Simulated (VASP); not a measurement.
# Gap, carriers and strain in RuSe2, part 3 of 7

The runs below take RuSe2 at its given cell and follow the band edges through several levels. The start is a cell from a database of measured crystal structures.

VASP 6.6.1, plane waves and PAW; the level of theory is named at each step.

Still holding for the runs below: This run has no spin polarisation, although Ru can carry a moment.

So far, least gap on mesh and path (eV): step 3 (bands on a dense mesh) 0.157.

## Step 5: Bands with spin-orbit coupling

This step: PBEsol, spin-orbit coupling, no spin polarisation; plane waves and PAW (Ru_pv, Se) (VASP 6.6.1).

Spin-orbit coupling can split and shift the band edges, more so for heavy elements, so the bands are solved again with spinors.

INCAR

```
SYSTEM = RuSe2
PREC = Accurate
ENCUT = 400
EDIFF = 1E-06
NELM = 100
ISMEAR = 0
SIGMA = 0.02
LREAL = .FALSE.
ALGO = Normal
GGA = PS
LNONCOLLINEAR = .TRUE.
MAGMOM = 0 0 0 0 0 0 0 0 0 0 0 0 0 0 0 0 0 0 0 0 0 0 0 0 0 0 0 0 0 0 0 0 0 0 0 0
NBANDS = 128
GGA_COMPAT = .FALSE.
LASPH = .TRUE.
LSORBIT = .TRUE.
LMAXMIX = 4
LORBIT = 11
LWAVE = .FALSE.
LCHARG = .FALSE.
KPAR = 8
ISIF = 2
```

POSCAR

```
RuSe2
1.0
    5.9336000000      0.0000000000      0.0000000000
    0.0000000000      5.9336000000      0.0000000000
    0.0000000000      0.0000000000      5.9336000000
Ru Se
4 8
Direct
    0.0000000000      0.0000000000      0.0000000000
    0.5000000000      0.0000000000      0.5000000000
    0.5000000000      0.5000000000      0.0000000000
    0.0000000000      0.5000000000      0.5000000000
    0.3786884965      0.3786884965      0.3786884965
    0.1213115035      0.6213115035      0.8786884965
    0.8786884965      0.1213115035      0.6213115035
    0.6213115035      0.8786884965      0.1213115035
    0.6213115035      0.6213115035      0.6213115035
    0.8786884965      0.3786884965      0.1213115035
    0.1213115035      0.8786884965      0.3786884965
    0.3786884965      0.1213115035      0.8786884965
```

KPOINTS

```
Automatic mesh
0
Gamma
6 6 6
0 0 0
```

KPOINTS_OPT

```
Line mode
16
Line-mode
Reciprocal
  0.00000000   0.00000000   0.00000000 GAMMA
  0.00000000   0.50000000   0.00000000 X

  0.00000000   0.50000000   0.00000000 X
  0.50000000   0.50000000   0.00000000 M

  0.50000000   0.50000000   0.00000000 M
  0.00000000   0.00000000   0.00000000 GAMMA

  0.00000000   0.00000000   0.00000000 GAMMA
  0.50000000   0.50000000   0.50000000 R

  0.50000000   0.50000000   0.50000000 R
  0.00000000   0.50000000   0.00000000 X

  0.50000000   0.50000000   0.00000000 M
  0.50000000   0.50000000   0.50000000 R
```

The projector-augmented-wave data sets are Ru_pv and Se (PBE family, release 64).

Started as:

```
> mpirun -np 8 vasp_ncl
```

The program printed:

```text
[... set-up lines as in an earlier step ...]
 entering main loop
       N       E                     dE             d eps       ncg     rms          rms(c)
DAV:   1     0.854167127549E+03    0.85417E+03   -0.47854E+04  7216   0.127E+03
DAV:   2    -0.797691849252E+01   -0.86214E+03   -0.82496E+03  7072   0.359E+02
DAV:   3    -0.775401065155E+02   -0.69563E+02   -0.67336E+02  7240   0.907E+01
DAV:   4    -0.796272287617E+02   -0.20871E+01   -0.20684E+01  6960   0.151E+01
DAV:   5    -0.796656445799E+02   -0.38416E-01   -0.38363E-01  7496   0.209E+00    0.280E+01
DAV:   6    -0.786681986768E+02    0.99745E+00   -0.62496E+00  6432   0.140E+01    0.108E+01
DAV:   7    -0.783200987810E+02    0.34810E+00   -0.29640E+00  6416   0.102E+01    0.988E+00
DAV:   8    -0.780115328713E+02    0.30857E+00   -0.92955E-01  6264   0.571E+00    0.654E-01
DAV:   9    -0.780118537134E+02   -0.32084E-03   -0.49244E-02  6808   0.803E-01    0.393E-01
DAV:  10    -0.780110471556E+02    0.80656E-03   -0.36928E-03  6576   0.279E-01    0.162E-01
DAV:  11    -0.780110769969E+02   -0.29841E-04   -0.54250E-04  6656   0.114E-01    0.536E-02
DAV:  12    -0.780110771159E+02   -0.11905E-06   -0.54759E-05  6464   0.389E-02    0.246E-02
DAV:  13    -0.780110781234E+02   -0.10075E-05   -0.64689E-06  6064   0.103E-02    0.110E-02
DAV:  14    -0.780110776577E+02    0.46568E-06   -0.30709E-06  5672   0.656E-03
   1 F= -.78011078E+02 E0= -.78011078E+02  d E =-.211888E-12  mag=     0.0000    -0.0000     0.0000
 Start KPOINTS_OPT (optional k-point list driver)
k-point batch [1-24\96]
       N       E                     dE             ncg
DAV:   1     0.680558024565E+04   -0.12951E+05     7200
DAV:   2    -0.139750423861E+05   -0.20781E+05     7104
DAV:   3    -0.156040013332E+05   -0.16290E+04     7288
DAV:   4    -0.156568723321E+05   -0.52871E+02     7016
DAV:   5    -0.156579929558E+05   -0.11206E+01     7808
DAV:   6    -0.156580306664E+05   -0.37711E-01     7728
DAV:   7    -0.156580314069E+05   -0.74051E-03     8016
DAV:   8    -0.156580314199E+05   -0.12957E-04     6216
DAV:   9    -0.156580314201E+05   -0.19048E-06     4112
[...]
k-point batch [73-96\96]
       N       E                     dE             ncg
DAV:   1     0.663280122578E+04   -0.39992E+05     7272
DAV:   2    -0.138791170556E+05   -0.20512E+05     7160
DAV:   3    -0.155706620780E+05   -0.16915E+04     7168
DAV:   4    -0.156228147436E+05   -0.52153E+02     6936
DAV:   5    -0.156238679120E+05   -0.10532E+01     7768
DAV:   6    -0.156238975414E+05   -0.29629E-01     7528
DAV:   7    -0.156238980990E+05   -0.55760E-03     8008
DAV:   8    -0.156238981106E+05   -0.11630E-04     5792
DAV:   9    -0.156238981108E+05   -0.18097E-06     4040
```

The job ended after 13 min (8 MPI ranks of Intel Xeon Platinum 8488C (Sapphire Rapids), shared host; peak memory 9.9 GiB; 1.6 h of CPU time).

From OUTCAR (step 5):

```text
   k-points           NKPTS =     24   k-points in BZ     NKDIM =     24   number of bands    NBANDS=    128

   NELECT =     104.0000    total number of electrons

 E-fermi :   7.2601

 k-point     1 :       0.0000    0.0000    0.0000
  band No.  band energies     occupation
    ...
    100       6.8345      1.00000
    101       6.8345      1.00000
    102       6.8345      1.00000
    103       6.9053      1.00000
    104       6.9053      1.00000
    105       7.3563      0.00000
    106       7.3563      0.00000
    107       9.0226      0.00000
    108       9.0226      0.00000
    109       9.0226      0.00000
    ...

  Total       -1.6135117     -1.6135117     -1.6135117      0.0000000      0.0000000     -0.0000000
  in kB      -12.3745069    -12.3745069    -12.3745069      0.0000000      0.0000000     -0.0000000
  external PRESSURE =     -12.3745069 kB  Pullay stress =       0.0000000 kB

 POSITION                                       TOTAL-FORCE (eV/Angst)
 -----------------------------------------------------------------------------------
      0.00000      0.00000      0.00000        -0.000000      0.000000      0.000000
      2.96680      0.00000      2.96680        -0.000000      0.000000      0.000000
      2.96680      2.96680      0.00000        -0.000000      0.000000      0.000000
      0.00000      2.96680      2.96680        -0.000000      0.000000      0.000000
      2.24699      2.24699      2.24699        -0.001063     -0.001063     -0.001063
      0.71981      3.68661      5.21379         0.001063      0.001063     -0.001063
      5.21379      0.71981      3.68661        -0.001063      0.001063      0.001063
      3.68661      5.21379      0.71981         0.001063     -0.001063      0.001063
      3.68661      3.68661      3.68661         0.001063      0.001063      0.001063
      5.21379      2.24699      0.71981        -0.001063     -0.001063      0.001063
      0.71981      5.21379      2.24699         0.001063     -0.001063     -0.001063
      2.24699      0.71981      5.21379        -0.001063      0.001063     -0.001063
 -----------------------------------------------------------------------------------
    total drift:                                0.000000      0.000000      0.000000

  FREE ENERGIE OF THE ION-ELECTRON SYSTEM (eV)
  ---------------------------------------------------
  free  energy   TOTEN  =       -78.0110776577 eV

  energy  without entropy=      -78.0110776577  energy(sigma->0) =      -78.01107766

 Spin-Orbit-Coupling matrix elements
 Ion:    1  E_soc:     -0.2654576
 Ion:    2  E_soc:     -0.2654576
 Ion:    3  E_soc:     -0.2654576
 Ion:    4  E_soc:     -0.2654576
 Ion:    5  E_soc:     -0.0395398
 Ion:    6  E_soc:     -0.0395398
 Ion:    7  E_soc:     -0.0395398
 Ion:    8  E_soc:     -0.0395398
 Ion:    9  E_soc:     -0.0395398
 Ion:   10  E_soc:     -0.0395398
 Ion:   11  E_soc:     -0.0395398
 Ion:   12  E_soc:     -0.0395398

 magnetization (x)
# of ion       s       p       d       tot
------------------------------------------
    1       -0.000  -0.000  -0.000  -0.000
    2        0.000   0.000   0.000   0.000
    3       -0.000  -0.000  -0.000  -0.000
    4        0.000   0.000   0.000   0.000
    5       -0.000   0.000   0.000  -0.000
    6        0.000  -0.000  -0.000   0.000
    7       -0.000   0.000   0.000  -0.000
    8        0.000  -0.000  -0.000   0.000
    9       -0.000   0.000   0.000  -0.000
   10        0.000  -0.000  -0.000   0.000
   11       -0.000   0.000   0.000  -0.000
   12        0.000  -0.000  -0.000   0.000
--------------------------------------------------
tot         -0.000   0.000  -0.000   0.000

 magnetization (y)
# of ion       s       p       d       tot
------------------------------------------
    1       -0.000  -0.000  -0.000  -0.000
    2        0.000   0.000   0.000   0.000
    3        0.000   0.000   0.000   0.000
    4       -0.000  -0.000  -0.000  -0.000
    5       -0.000   0.000   0.000  -0.000
    6        0.000  -0.000  -0.000   0.000
    7        0.000  -0.000  -0.000   0.000
    8       -0.000   0.000   0.000  -0.000
    9       -0.000   0.000   0.000  -0.000
   10        0.000  -0.000  -0.000   0.000
   11        0.000  -0.000  -0.000   0.000
   12       -0.000   0.000   0.000  -0.000
--------------------------------------------------
tot         -0.000   0.000   0.000  -0.000

 magnetization (z)
# of ion       s       p       d       tot
------------------------------------------
    1       -0.000  -0.000  -0.000  -0.000
    2       -0.000  -0.000  -0.000  -0.000
    3        0.000   0.000   0.000   0.000
    4        0.000   0.000   0.000   0.000
    5       -0.000   0.000   0.000  -0.000
    6       -0.000   0.000   0.000  -0.000
    7        0.000  -0.000  -0.000   0.000
    8        0.000  -0.000  -0.000   0.000
    9       -0.000   0.000   0.000  -0.000
   10       -0.000   0.000   0.000  -0.000
   11        0.000  -0.000  -0.000   0.000
   12        0.000  -0.000  -0.000   0.000
--------------------------------------------------
tot         -0.000  -0.000  -0.000  -0.000

[... 8 parts as in an earlier step ...]

[... 8 further parts left out ...]
```

LASPH is switched on together with spin-orbit coupling, so the change from the scalar run holds both.

This step gave:

```
SCF cycles                        : 14
bands                             : 128
free energy (TOTEN)               : -78.0111 eV
Fermi energy                      : 7.260 eV
pressure                          : -1.237 GPa
least gap on mesh and path        : 0.1589 eV
least direct gap on mesh and path : 0.4510 eV
valence top at k                  : 0, 0.4, 0
```

The spin moment in the PAW sphere vanishes on all atoms.

On-site spin-orbit energy by atom:

```tsv
atom	on-site spin-orbit energy (eV)
Ru1	-0.265
Ru2	-0.265
Ru3	-0.265
Ru4	-0.265
Se5	-0.040
Se6	-0.040
Se7	-0.040
Se8	-0.040
Se9	-0.040
Se10	-0.040
Se11	-0.040
Se12	-0.040
```

The electronic bands at the labelled points (eV, zero at the valence-band top; v1 is the highest filled band, c1 the lowest empty one):

```tsv
point	v4	v3	v2	v1	c1	c2	c3	c4
Γ	-0.36	-0.36	-0.29	-0.29	0.16	0.16	1.82	1.82
0.47 of the way	-0.24	-0.24	-0.15	-0.15	0.77	0.77	1.64	1.64
X	-0.04	-0.04	-0.04	-0.04	1.67	1.67	1.67	1.67
0.53 of the way	-0.15	-0.15	-0.15	-0.15	1.63	1.63	1.63	1.63
M	-0.16	-0.16	-0.16	-0.16	1.91	1.91	1.91	1.91
0.53 of the way	-0.21	-0.21	-0.14	-0.14	1.06	1.06	1.64	1.64
Γ	-0.36	-0.36	-0.29	-0.29	0.16	0.16	1.82	1.82
0.47 of the way	-0.27	-0.27	-0.15	-0.15	1.31	1.31	1.73	1.73
R	-0.74	-0.74	-0.74	-0.74	1.57	1.57	1.57	1.57
0.53 of the way	-0.10	-0.10	-0.10	-0.10	1.65	1.65	1.65	1.65
X	-0.04	-0.04	-0.04	-0.04	1.67	1.67	1.67	1.67
jump to M	-0.16	-0.16	-0.16	-0.16	1.91	1.91	1.91	1.91
0.47 of the way	-0.40	-0.40	-0.37	-0.37	1.88	1.88	1.89	1.89
R	-0.74	-0.74	-0.74	-0.74	1.57	1.57	1.57	1.57
```

Of the projections kept (Ru, Se), the largest for each band there; the rest of the weight can lie on other orbitals:

```tsv
point	v4	v3	v2	v1	c1	c2	c3	c4
Γ	Ru 0.89	Ru 0.89	Ru 0.93	Ru 0.93	Se 1.00	Se 1.00	Ru 0.82	Ru 0.82
X	Ru 0.86	Ru 0.86	Ru 0.86	Ru 0.86	Ru 0.51	Ru 0.51	Ru 0.51	Ru 0.51
M	Ru 0.71	Ru 0.71	Ru 0.71	Ru 0.71	Ru 0.54	Ru 0.54	Ru 0.54	Ru 0.54
Γ	Ru 0.89	Ru 0.89	Ru 0.93	Ru 0.93	Se 1.00	Se 1.00	Ru 0.82	Ru 0.82
R	Ru 0.97	Ru 0.97	Ru 0.97	Ru 0.97	Ru 0.82	Ru 0.82	Ru 0.82	Ru 0.82
X	Ru 0.86	Ru 0.86	Ru 0.86	Ru 0.86	Ru 0.51	Ru 0.51	Ru 0.51	Ru 0.51
```

(Continued in part 4 of 7.)

[Lines on the potential files, build, host, timing and source positions are cut from VASP's logs without a mark.]

[Logs are printed without paths, hosts, clocks, repeated set-up lines and the standing remarks that a program may print on its own settings, such as how far it seeks lower states.]

[Hosts, paths, dates, database ids (printed as entryN), source tags and the programs' standing remarks are cut or masked in the printed files.]

[In band tables of VASP the shares of atoms and orbitals are scaled to a sum of 1 inside the atoms' spheres.]
